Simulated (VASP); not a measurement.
**Te4Pt3: how numerical settings change the zone-centre modes**

Aim: test the modes of Te4Pt3 against the numerical settings. The starting structure is a measured crystal structure from the Crystallography Open Database.

Calculated with VASP 6.6.1; Kohn-Sham DFT with plane waves and PAW; LDA.

## (1) The structure

The structure is trigonal, space group R-3m (No. 166). Conventional cell: a = 3.988 Å, b = 3.988 Å, c = 35.390 Å, α = 90.00°, β = 90.00°, γ = 120.00°. Nearest to Pt lie 3 Te at 2.64 Å and 3 Pt at 2.73 Å. Pt has 6 Te at 2.67 Å nearest. Nearest to Te lie 3 Pt at 2.67 Å. Nearest to Te lie 3 Pt at 2.64 Å. Farther neighbours and most contacts between anions are not listed.

As a file:

```
Pt Te
1.0
     3.98800    0.00000    0.00000
    -1.99400   -3.45371    0.00000
     0.00000    2.30247  -11.79667
Pt Te
3 4
Direct
  0.14600 0.29200 0.43800
  0.85400 0.70800 0.56200
  0.00000 0.00000 0.00000
  0.29500 0.59000 0.88500
  0.70500 0.41000 0.11500
  0.44300 0.88600 0.32900
  0.55700 0.11400 0.67100
```

## (2) Reference modes

The cell comes from a relaxation at this level, not shown (158.76 Å³).

INCAR reads:

```
SYSTEM = Te4Pt3
PREC = Accurate
ENCUT = 450
EDIFF = 1E-08
NELM = 100
ISMEAR = 0
SIGMA = 0.05
LREAL = .FALSE.
ALGO = Normal
GGA = CA
NBANDS = 34
LASPH = .TRUE.
LORBIT = 11
LWAVE = .FALSE.
LCHARG = .FALSE.
KPAR = 8
IBRION = 6
NFREE = 2
POTIM = 0.015
NSW = 1
ISIF = 2
```

POSCAR reads:

```
Te4Pt3
1.0
    3.9716359919      0.0000000000      0.0000000000
   -1.9858179959     -3.4395376636      0.0000000000
    0.0000000000      2.2930251090    -11.6217128799
Pt Te
3 4
Direct
    0.1462320466      0.2924640932      0.4386961397
    0.8537679534      0.7075359068      0.5613038603
    0.0000000000      0.0000000000      0.0000000000
    0.2942100851      0.5884201701      0.8826302552
    0.7057899149      0.4115798299      0.1173697448
    0.4448140846      0.8896281691      0.3344422537
    0.5551859154      0.1103718309      0.6655577463
```

KPOINTS reads:

```
Automatic mesh
0
Gamma
8 8 8
0 0 0
```

PAW data sets: Pt and Te (LDA family, release 64).

Launch:

```
> mpirun -np 8 vasp_std
```

Log:

```text
[banner, memory and clock lines left out]
running    8 mpi-ranks, on    1 nodes
 distrk:  each k-point on    1 cores,    8 groups
 distr:  one band on    1 cores,    1 groups

 POSCAR found type information on POSCAR PtTe
 POSCAR found :  2 types and       7 ions
|                                                                             |
|           W    W    AA    RRRRR   N    N  II  N    N   GGGG   !!!           |
|           W    W   A  A   R    R  NN   N  II  NN   N  G    G  !!!           |
|           W    W  A    A  R    R  N N  N  II  N N  N  G       !!!           |
|           W WW W  AAAAAA  RRRRR   N  N N  II  N  N N  G  GGG   !            |
|           WW  WW  A    A  R   R   N   NN  II  N   NN  G    G                |
|           W    W  A    A  R    R  N    N  II  N    N   GGGG   !!!           |
|                                                                             |
|     For optimal performance we recommend to set                             |
|       NCORE = 2 up to number-of-cores-per-socket                            |
|     NCORE specifies how many cores store one orbital (NPAR=cpu/NCORE).      |
|     This setting can greatly improve the performance of VASP for DFT.       |
|     The default, NCORE=1 might be grossly inefficient on modern             |
|     multi-core architectures or massively parallel machines. Do your        |
|     Unfortunately you need to use the default for GW and RPA                |
|     calculations (for HF NCORE is supported but not extensively tested      |
|     yet).                                                                   |
|                                                                             |

 LDA part: xc-table for (Slater(with rela. corr.)+CA(PZ))
 , standard interpolation
 POSCAR, INCAR and KPOINTS ok, starting setup
 FFT: planning ... GRIDC
 FFT: planning ... GRID_SOFT
 FFT: planning ... GRID
 WAVECAR not read
 entering main loop
       N       E                     dE             d eps       ncg     rms          rms(c)
DAV:   1     0.274660854019E+03    0.27466E+03   -0.21537E+04  4436   0.123E+03
DAV:   2    -0.251021572555E+02   -0.29976E+03   -0.28971E+03  5280   0.241E+02
DAV:   3    -0.414473896287E+02   -0.16345E+02   -0.16012E+02  5352   0.547E+01
DAV:   4    -0.417529479080E+02   -0.30556E+00   -0.30451E+00  5356   0.831E+00
DAV:   5    -0.417589930162E+02   -0.60451E-02   -0.60381E-02  5282   0.118E+00    0.218E+01
DAV:   6    -0.408041606082E+02    0.95483E+00   -0.43024E+00  4724   0.140E+01    0.133E+01
DAV:   7    -0.406571980946E+02    0.14696E+00   -0.16350E+00  4552   0.991E+00    0.419E+00
DAV:   8    -0.405120532772E+02    0.14514E+00   -0.47078E-01  4596   0.535E+00    0.138E+00
DAV:   9    -0.405090330535E+02    0.30202E-02   -0.74077E-02  4834   0.158E+00    0.682E-01
DAV:  10    -0.405084684070E+02    0.56465E-03   -0.62088E-03  5004   0.450E-01    0.252E-01
DAV:  11    -0.405080816330E+02    0.38677E-03   -0.16811E-03  5030   0.280E-01    0.123E-01
DAV:  12    -0.405080467501E+02    0.34883E-04   -0.31239E-04  5106   0.118E-01    0.380E-02
DAV:  13    -0.405080464606E+02    0.28946E-06   -0.26397E-05  4682   0.324E-02    0.218E-02
DAV:  14    -0.405080461112E+02    0.34946E-06   -0.47747E-06  4976   0.108E-02    0.820E-03
DAV:  15    -0.405080459840E+02    0.12715E-06   -0.53700E-07  5152   0.478E-03    0.318E-03
DAV:  16    -0.405080459620E+02    0.21965E-07   -0.95834E-08  4674   0.220E-03    0.193E-03
DAV:  17    -0.405080459540E+02    0.80113E-08   -0.39107E-08  3854   0.116E-03
   1 F= -.40508046E+02 E0= -.40506595E+02  d E =-.290217E-02
[... from here on, the cycles between the ionic steps are left out ...]
   2 F= -.40506674E+02 E0= -.40505234E+02  d E =-.287993E-02
   3 F= -.40506674E+02 E0= -.40505234E+02  d E =-.287992E-02
   4 F= -.40506816E+02 E0= -.40505349E+02  d E =-.293489E-02
   5 F= -.40506793E+02 E0= -.40505359E+02  d E =-.286825E-02
   6 F= -.40506590E+02 E0= -.40505138E+02  d E =-.290408E-02
   7 F= -.40506590E+02 E0= -.40505138E+02  d E =-.290406E-02
   8 F= -.40506671E+02 E0= -.40505218E+02  d E =-.290414E-02
   9 F= -.40506671E+02 E0= -.40505218E+02  d E =-.290414E-02
  10 F= -.40507274E+02 E0= -.40505819E+02  d E =-.291027E-02
  11 F= -.40507274E+02 E0= -.40505819E+02  d E =-.291027E-02
  12 F= -.40507042E+02 E0= -.40505603E+02  d E =-.287737E-02
  13 F= -.40507009E+02 E0= -.40505548E+02  d E =-.292162E-02
  14 F= -.40507210E+02 E0= -.40505758E+02  d E =-.290412E-02
  15 F= -.40507210E+02 E0= -.40505758E+02  d E =-.290411E-02
  16 F= -.40507109E+02 E0= -.40505675E+02  d E =-.286666E-02
 Finite differences progress:
  Degree of freedom:   8/  8
  Displacement:        1/  2
  Total:              15/ 16
 bond charge predicted
       N       E                     dE             d eps       ncg     rms          rms(c)
DAV:   1    -0.405064307115E+02    0.67780E-03   -0.40425E-01  4424   0.256E+00    0.332E-01
DAV:   2    -0.405071716562E+02   -0.74094E-03   -0.11864E-02  5054   0.503E-01    0.174E-01
DAV:   3    -0.405071406477E+02    0.31008E-04   -0.69512E-04  5120   0.197E-01    0.112E-01
DAV:   4    -0.405071227221E+02    0.17926E-04   -0.14122E-04  5194   0.103E-01    0.742E-02
DAV:   5    -0.405071156571E+02    0.70651E-05   -0.33710E-05  5144   0.459E-02    0.930E-03
DAV:   6    -0.405071149823E+02    0.67473E-06   -0.65666E-06  4996   0.176E-02    0.732E-03
DAV:   7    -0.405071149635E+02    0.18836E-07   -0.43781E-07  4852   0.333E-03    0.480E-03
DAV:   8    -0.405071149260E+02    0.37549E-07   -0.12029E-07  4806   0.194E-03    0.213E-03
DAV:   9    -0.405071149141E+02    0.11888E-07   -0.51198E-08  4194   0.150E-03    0.809E-04
DAV:  10    -0.405071149141E+02   -0.49113E-10   -0.80722E-09  2386   0.555E-04
  17 F= -.40507115E+02 E0= -.40505650E+02  d E =-.292942E-02
 Finite differences progress:
  Degree of freedom:   8/  8
  Displacement:        2/  2
  Total:              16/ 16
```

Elapsed: 16 min, on 8 MPI ranks of AMD EPYC 7R43, shared host; peak memory 11 GiB; 2.2 h of CPU time.

The logs omit lines about the potential files and the build; timing stands in the text.

[end of part 1 of 3]

[Lines on the potential files, build, host, timing and source positions are cut from VASP's logs without a mark.]

[Logs are printed without paths, hosts, clocks, repeated set-up lines and the standing remarks that a program may print on its own settings, such as how far it seeks lower states.]

[Hosts, paths, dates, database ids (printed as entryN), source tags and the programs' standing remarks are cut or masked in the printed files.]
